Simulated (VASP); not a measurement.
# CdH2S2 in VASP: single point with r2SCAN

Aim: the single point of CdH2S2 with r2SCAN.

Everything below comes from runs of VASP 6.6.1. Logs are shortened: lines on timing, memory, paths and dates and some standing lists are left out, and cuts for length are marked.

### 1 The cell of the first run

The cell holds a slab with vacuum, 5 atoms: a = 4.212 Å, b = 4.212 Å, c = 20.210 Å, α = 90.00°, β = 90.00°, γ = 120.00°.

### 2 Single point, r2SCAN

Input file POSCAR:

```
CdH2S2
1.0
    4.2121167649      0.0000000000      0.0000000000
   -2.1060583825      3.6478001221      0.0000000000
    0.0000000000      0.0000000000     20.2100000000
Cd S H
1 2 2
Direct
    0.3333333333      0.6666666667      0.5000000000
    0.0000000000      0.0000000000      0.5620511503
    0.6666666667      0.3333333333      0.4379488497
    0.0000000000      0.0000000000      0.6290105767
    0.6666666667      0.3333333333      0.3709894233
```

Input file INCAR.step1:

```
SYSTEM = CdH2S2
PREC     = Accurate       ! precision mode
ENCUT    = 520            ! plane-wave cutoff, eV
ISMEAR   = 0              ! smearing method
SIGMA    = 0.01           ! smearing width, eV
LREAL    = .False.        ! projectors in reciprocal space
LASPH    = .True.         ! aspherical terms in the spheres
NELM     = 60             ! most SCF steps
NBANDS   = 21             ! bands
GGA      = PE             ! functional
ALGO     = Normal         ! electronic algorithm
EDIFF    = 1E-4           ! SCF threshold, eV
LWAVE    = .True.         ! write WAVECAR
LCHARG   = .False.        ! write CHGCAR
```

Input file INCAR.step2:

```
SYSTEM = CdH2S2
PREC     = Accurate       ! precision mode
ENCUT    = 520            ! plane-wave cutoff, eV
EDIFF    = 1E-7           ! SCF threshold, eV
ISMEAR   = 0              ! smearing method
SIGMA    = 0.01           ! smearing width, eV
LREAL    = .False.        ! projectors in reciprocal space
LASPH    = .True.         ! aspherical terms in the spheres
NELM     = 60             ! most SCF steps
ALGO     = Normal         ! electronic algorithm
ISIF     = 2              ! what is computed and relaxed
LWAVE    = .False.        ! write WAVECAR
LCHARG   = .False.        ! write CHGCAR
METAGGA  = R2SCAN         ! meta-GGA
LMIXTAU  = .True.       
NBANDS   = 21             ! bands
ISTART   = 1
```

Input file KPOINTS:

```
Automatic mesh
0
Gamma
  7 7 1
  0 0 0
```

Potentials or basis: VASP PAW PBE potentials, release 64 (Cd, S, H).

Command:

```console
> cat potpaw_PBE.64/Cd/POTCAR potpaw_PBE.64/S/POTCAR potpaw_PBE.64/H/POTCAR > POTCAR
> cp INCAR.step1 INCAR
> mpirun -np 1 vasp_std > vasp.out
> cp INCAR.step2 INCAR
> mpirun -np 1 vasp_std > vasp.out
```

OUTCAR:

```text
SYSTEM = CdH2S2
   PREC = Accurate
   ENCUT = 520
   EDIFF = 1E-7
   ISMEAR = 0
   LREAL = .False.
   LASPH = .True.
   NELM = 60
   ISIF = 2
   METAGGA = R2SCAN
   ISTART = 1

 ion  position               nearest neighbor table
   1  0.333  0.667  0.500-   3 2.74   3 2.74   2 2.74   2 2.74   2 2.74   3 2.74
   2  0.000  0.000  0.562-   4 1.35   1 2.74   1 2.74   1 2.74
   3  0.667  0.333  0.438-   5 1.35   1 2.74   1 2.74   1 2.74
   4  0.000  0.000  0.629-   2 1.35
   5  0.667  0.333  0.371-   3 1.35

  LATTYP: Found a hexagonal cell.
 ALAT       =     4.2121167649
 C/A-ratio  =     4.7980626198

  Lattice vectors:

 A1 = (   4.2121167649,   0.0000000000,   0.0000000000)
 A2 = (  -2.1060583825,   3.6478001221,   0.0000000000)
 A3 = (   0.0000000000,   0.0000000000,  20.2100000000)

Analysis of symmetry for initial positions (statically):
=====================================================================
 Subroutine PRICEL returns:
 Original cell was already a primitive cell.

 Routine SETGRP: Setting up the symmetry group for a
 hexagonal supercell.

 Subroutine GETGRP returns: Found 12 space group operations
 (whereof  6 operations were pure point group operations)
 out of a pool of 24 trial point group operations.

The static configuration has the point symmetry C_3v.
 The point group associated with its full space group is D_3d.

Analysis of symmetry for dynamics (positions and initial velocities):
=====================================================================
 Subroutine PRICEL returns:
 Original cell was already a primitive cell.

 Routine SETGRP: Setting up the symmetry group for a
 hexagonal supercell.

 Subroutine GETGRP returns: Found 12 space group operations
 (whereof  6 operations were pure point group operations)
 out of a pool of 24 trial point group operations.

The dynamic configuration has the point symmetry C_3v.
 The point group associated with its full space group is D_3d.

 Subroutine INISYM returns: Found 12 space group operations
 (whereof  6 operations are pure point group operations),
 and found     1 'primitive' translations

----------------------------------------------------------------------------------------

                                     Primitive cell

  volume of cell :     310.5258

  direct lattice vectors                    reciprocal lattice vectors
     4.212116765  0.000000000  0.000000000     0.237410323  0.137068914  0.000000000
    -2.106058383  3.647800122  0.000000000     0.000000000  0.274137827  0.000000000
     0.000000000  0.000000000 20.210000000     0.000000000  0.000000000  0.049480455

  length of vectors
     4.212116765  4.212116765 20.210000000     0.274137827  0.274137827  0.049480455

  position of ions in fractional coordinates (direct lattice)
     0.333333333  0.666666667  0.500000000
     0.000000000  0.000000000  0.562051150
     0.666666667  0.333333333  0.437948850
     0.000000000  0.000000000  0.629010577
     0.666666667  0.333333333  0.370989423

  ion indices of the primitive-cell ions
   primitive index   ion index
                 1           1
                 2           2
                 3           3
                 4           4
                 5           5

----------------------------------------------------------------------------------------

 KPOINTS: Automatic mesh

Automatic generation of k-mesh.
 Grid dimensions read from file:
 generate k-points for:    7    7    1

 Generating k-lattice:

  Cartesian coordinates                     Fractional coordinates (reciprocal lattice)
     0.033915760  0.019581273  0.000000000     0.142857143  0.000000000  0.000000000
     0.000000000  0.039162547  0.000000000     0.000000000  0.142857143  0.000000000
     0.000000000  0.000000000  0.049480455     0.000000000  0.000000000  1.000000000

  Length of vectors
     0.039162547  0.039162547  0.049480455

  Shift w.r.t. Gamma in fractional coordinates (k-lattice)
     0.000000000  0.000000000  0.000000000

 Subroutine IBZKPT returns following result:
 ===========================================

 Found      8 irreducible k-points:

 Following reciprocal coordinates:
            Coordinates               Weight
  0.000000  0.000000  0.000000      1.000000
  0.142857 -0.000000  0.000000      6.000000
  0.285714 -0.000000  0.000000      6.000000
  0.428571 -0.000000  0.000000      6.000000
  0.142857  0.142857  0.000000      6.000000
  0.285714  0.142857  0.000000     12.000000
  0.428571  0.142857  0.000000      6.000000
  0.285714  0.285714  0.000000      6.000000
   k-points           NKPTS =      8   k-points in BZ     NKDIM =      8   number of bands    NBANDS=     21
   number of dos      NEDOS =    301   number of ions     NIONS =      5
   total plane-waves  NPLWV = 153600
   dimension x,y,z NGX =    32 NGY =   32 NGZ =  150
   dimension x,y,z NGXF=    64 NGYF=   64 NGZF=  300
   ions per type =               1   2   2
   NGX,Y,Z   is equivalent  to a cutoff of  12.63, 12.63, 12.34 a.u.
   NGXF,Y,Z  is equivalent  to a cutoff of  25.26, 25.26, 24.68 a.u.
 SYSTEM =  CdH2S2
   PREC   = accura    normal or accurate (medium, high low for compatibility)
   ISTART =      1    job   : 0-new  1-cont  2-samecut
   ICHARG =      0    charge: 1-file 2-atom 10-const
   ISPIN  =      1    spin polarized calculation?
   LNONCOLLINEAR =      F non collinear calculations
   LSORBIT =      F    spin-orbit coupling
   LASPH  =      T    aspherical Exc in radial PAW
   ENCUT  =  520.0 eV  38.22 Ry    6.18 a.u.   7.83  7.83 37.58*2*pi/ulx,y,z
   NELM   =     60;   NELMIN=  2; NELMDL=  0     # of ELM steps
   EDIFF  = 0.1E-06   stopping-criterion for ELM
   LREAL  =      F    real-space projection
   EDIFFG = 0.1E-05   stopping-criterion for IOM
   NSW    =      0    number of steps for IOM
   IBRION =     -1    ionic relax: 0-MD 1-quasi-New 2-CG
   NFREE  =      0    steps in history (QN), initial steepest desc. (CG)
   ISIF   =      2    stress and relaxation
   ISYM   =      2    0-nonsym 1-usesym 2-fastsym
   POTIM  = 0.5000    time-step for ionic-motion
   TEBEG  =    0.0;   TEEND  =   0.0 temperature during run
   PSTRESS=    0.0 pullay stress
   NELECT =      26.0000    total number of electrons
   NUPDOWN=      -1.0000    fix difference up-down
   EMIN   =  10.00;   EMAX   =-10.00  energy-range for DOS
   EFERMI =   0.00;   METHOD = LEGACY
   ISMEAR =     0;   SIGMA  =   0.01  broadening in eV -4-tet -1-fermi 0-gaus
   EFERMI_NEDOS =   21; number of points for ismear=-14 and -15
   IALGO  =     38    algorithm
   IMIX   =      4    mixing-type and parameters
     AMIX     =   0.40;   BMIX     =  1.00
     AMIX_MAG =   1.60;   BMIX_MAG =  1.00
  volume/ion in A,a.u.               =      62.11       419.11
  Fermi-wavevector in a.u.,A,eV,Ry     =   0.716198  1.353419  6.978975  0.512940
  Thomas-Fermi vector in A             =   1.804557
   LORBIT       =      0    0 simple, 1 ext, 2 COOP (PROOUT), +10 PAW based schemes
   METAGGA = R2SCAN    functional components
   LHFCALC =     F    Hartree Fock is set to
   AEXX    =    0.0000 exact exchange contribution
   IVDW    =     0    specifies the selected vdW correction
   LEPSILON=     F    determine dielectric tensor
   LRPA    =     F    only Hartree local field effects (RPA)
 non-spin polarized calculation
 Gauss-broadening in eV      SIGMA  =   0.01
  energy-cutoff  :      520.00
  volume of cell :      310.53
 maximum number of plane-waves:      8396
 NGX is ok and might be reduce to    32
   NGX = 15   NGY = 15   NGZ = 75

 number of electron      26.0000003 magnetization

 Free energy of the ion-electron system (eV)
  ---------------------------------------------------
  ext. energy  EPLUGINS =         0.00000000
  ---------------------------------------------------
  free energy    TOTEN  =       -44.68134612 eV

  energy without entropy =      -44.68134612  energy(sigma->0) =      -44.68134612

 E-fermi :  -3.4606     XC(G=0):  -2.8879

 val. band max:       -3.5093819832   @ k =   0.4286  -0.0000   0.0000
 cond. band min:      -0.5994620233   @ k =   0.0000   0.0000   0.0000
 fundamental gap:      2.9099199599
 Fermi energy:        -3.4606490970

 k-point     1 :       0.0000    0.0000    0.0000
  band No.  band energies     occupation
      1     -16.7414      2.00000
      2     -16.0749      2.00000
      3     -11.1484      2.00000
      4     -11.1484      2.00000
      5     -11.0853      2.00000
      6     -10.7953      2.00000
[... 13 lines left out ...]
     20       3.3572      0.00000
     21       3.8180      0.00000

 k-point     2 :       0.1429   -0.0000    0.0000
  band No.  band energies     occupation
      1     -16.6667      2.00000
      2     -16.0864      2.00000
      3     -11.1263      2.00000
      4     -11.1185      2.00000
      5     -11.0346      2.00000
      6     -10.8034      2.00000
[... 13 lines left out ...]
     20       3.4088      0.00000
     21       3.6522      0.00000

 k-point     3 :       0.2857   -0.0000    0.0000
  band No.  band energies     occupation
      1     -16.4844      2.00000
      2     -16.1194      2.00000
      3     -11.0849      2.00000
      4     -11.0609      2.00000
      5     -10.9047      2.00000
      6     -10.8145      2.00000
[... 13 lines left out ...]
     20       3.5134      0.00000
     21       4.3043      0.00000

 k-point     4 :       0.4286   -0.0000    0.0000
  band No.  band energies     occupation
      1     -16.2976      2.00000
      2     -16.1777      2.00000
      3     -11.0647      2.00000
      4     -11.0305      2.00000
      5     -10.8180      2.00000
      6     -10.7778      2.00000
[... 13 lines left out ...]
     20       4.0872      0.00000
     21       4.5038      0.00000

 k-point     5 :       0.1429    0.1429    0.0000
  band No.  band energies     occupation
      1     -16.5385      2.00000
      2     -16.1079      2.00000
      3     -11.0799      2.00000
      4     -11.0791      2.00000
      5     -10.9549      2.00000
      6     -10.8136      2.00000
[... 13 lines left out ...]
     20       3.4712      0.00000
     21       3.9997      0.00000

 k-point     6 :       0.2857    0.1429    0.0000
  band No.  band energies     occupation
      1     -16.3574      2.00000
      2     -16.1472      2.00000
      3     -11.0356      2.00000
      4     -11.0229      2.00000
      5     -10.8567      2.00000
      6     -10.8214      2.00000
[... 13 lines left out ...]
     20       3.9392      0.00000
     21       4.4540      0.00000

 k-point     7 :       0.4286    0.1429    0.0000
  band No.  band energies     occupation
      1     -16.2348      2.00000
      2     -16.2034      2.00000
      3     -11.0212      2.00000
      4     -11.0038      2.00000
      5     -10.8292      2.00000
      6     -10.7775      2.00000
[... 13 lines left out ...]
     20       4.3254      0.00000
     21       4.7398      0.00000

 k-point     8 :       0.2857    0.2857    0.0000
  band No.  band energies     occupation
      1     -16.2412      2.00000
      2     -16.1804      2.00000
      3     -10.9699      2.00000
      4     -10.9545      2.00000
      5     -10.8470      2.00000
      6     -10.8418      2.00000
[... 13 lines left out ...]
     20       4.4583      0.00000
     21       4.6902      0.00000

------------------------ aborting loop because EDIFF is reached ----------------------------------------

  FORCE on cell =-STRESS in cart. coord.  units (eV):
  Direction    XX          YY          ZZ          XY          YZ          ZX
  --------------------------------------------------------------------------------------
  -------------------------------------------------------------------------------------
  Total       -0.5725885     -0.5725885     -0.9052535      0.0000000      0.0000000     -0.0000000
  in kB       -2.9543057     -2.9543057     -4.6707117      0.0000000      0.0000000     -0.0000000
  external PRESSURE =      -3.5264410 kB  Pullay stress =       0.0000000 kB

 VOLUME and BASIS-vectors are now :
 -----------------------------------------------------------------------------
  energy-cutoff  :      520.00
  volume of cell :      310.53
      direct lattice vectors                 reciprocal lattice vectors
     4.212116765  0.000000000  0.000000000     0.237410323  0.137068914  0.000000000
    -2.106058383  3.647800122  0.000000000     0.000000000  0.274137827  0.000000000
     0.000000000  0.000000000 20.210000000     0.000000000  0.000000000  0.049480455

 POSITION                                       TOTAL-FORCE (eV/Angst)
 -----------------------------------------------------------------------------------
     -0.00000      2.43187     10.10500         0.000000      0.000000      0.000000
      0.00000      0.00000     11.35905         0.000000      0.000000      0.296973
      2.10606      1.21593      8.85095        -0.000000     -0.000000     -0.296973
      0.00000      0.00000     12.71230        -0.000000      0.000000     -0.309137
      2.10606      1.21593      7.49770        -0.000000      0.000000      0.309137
 -----------------------------------------------------------------------------------
    total drift:                               -0.000001      0.000001      0.000023

  FREE ENERGIE OF THE ION-ELECTRON SYSTEM (eV)
  ---------------------------------------------------
  free  energy   TOTEN  =       -44.6813461150 eV

  energy  without entropy=      -44.6813461150  energy(sigma->0) =      -44.68134612
```

Run time: 7.3 min. Hardware: 1 thread of Intel Xeon Platinum 8259CL at 2.50GHz (Skylake/Cascade Lake), shared host; peak memory 0.45 GiB.

Results:

```
Free energy            : -44.6813 eV
Largest force          : 0.309 eV/Å
Band gap on the k mesh : 2.91 eV (least direct gap 3.19 eV)
```

Forces in eV/Å, atoms in the order of the input:
```
Cd   0.000  0.000  0.000
S    0.000  0.000  0.297
S    0.000  0.000 -0.297
H    0.000  0.000 -0.309
H    0.000  0.000  0.309
```

Caveat: the PAW data sets were made with another functional, which shifts forces and pressure a little.
